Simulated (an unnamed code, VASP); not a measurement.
# YIn: VASP beside the unnamed code

INCAR

```
  PREC = Accurate
  ENCUT = 520
  EDIFF = 1E-7
  ISMEAR = 0
  SIGMA = 0.15
  LREAL = False
  LASPH = True
  NELM = 80
  ALGO = Fast
  ISIF = 2
  LWAVE = False
  LCHARG = False
  GGA = PS
  NBANDS = 19
```

The input KPOINTS:

```
regular mesh
0
Gamma
  14 14 14
```

File POSCAR:

```
YIn
1.0
    3.5176246787      0.0000000000      0.0000000000
    0.0000000000      3.5176246787      0.0000000000
    0.0000000000      0.0000000000      4.3337136042
Y In
1 1
Direct
    0.5000000000      0.5000000000      0.5000000000
    0.0000000000      0.0000000000      0.0000000000
```

Input for the unnamed code:

```yaml
crystal:
  lattice:
    - [3.5176246787, 0.0, 0.0]
    - [0.0, 3.5176246787, 0.0]
    - [0.0, 0.0, 4.3337136042]
  atoms:
    - { symbol: "Y", position: [0.5, 0.5, 0.5] }
    - { symbol: In, position: [0.0, 0.0, 0.0] }
basis:
  ecutwfc: 420
kpoints:
  mp_grid: { grid: [14, 14, 14] }
hamiltonian:
  xc: pbesol
scf:
  occupations: { method: gaussian, width: 0.15 }
output:
  forces: true
  stress: true
  eigenvalues: true
  write_density: true
  write_potential: true
  elf: true
  volumetric_format: npy
```

Alike in both runs: task single point; functional PBEsol; k mesh 14 × 14 × 14; occupations gaussian, width 0.15 eV; no spin polarisation.

|  | VASP | unnamed code |
| --- | --- | --- |
| version | VASP 6.6.1 | unnamed code |
| potentials or method | VASP PAW PBE potentials, release 64 (Y_sv, In_d), cutoff 520 eV | scalar-relativistic, plane waves, PAW |
| valence electrons in the cell | 24 | 24 |

|  | VASP | unnamed code | unnamed code less VASP |
| --- | --- | --- | --- |
| gap on the k mesh at the Fermi level (eV) | none | none | - |
| pressure (GPa) | -3.2 | -3.2 | +0.04 |
| traceless stress, the component that is largest in VASP (GPa) | -0.27 | -0.27 | -0.001 |

VASP's potentials were made for PBE, not for PBEsol. A gap of «none» marks a metal or a gap that the smearing closes.

Cost of the runs:

|  | VASP | unnamed code |
| --- | --- | --- |
| wall time | not given | 8.2 s |
| run on | 1 core | 1 thread |
| processor | Intel Xeon 6975P-C | Intel Xeon 6975P-C (Granite Rapids) |
| launch command | `mpirun -np 1 vasp_std > vasp.out` | `dft run input.yaml --threads 1 --pin off --max-ram 2048MiB --backend cpu --events-out ev --progress --plain --runs-dir out` |

Each time is that of a single run on a host shared with other jobs, which can slow it. A time includes anything else that the run computed. The unnamed code was a development build. These times show the scale of the cost.
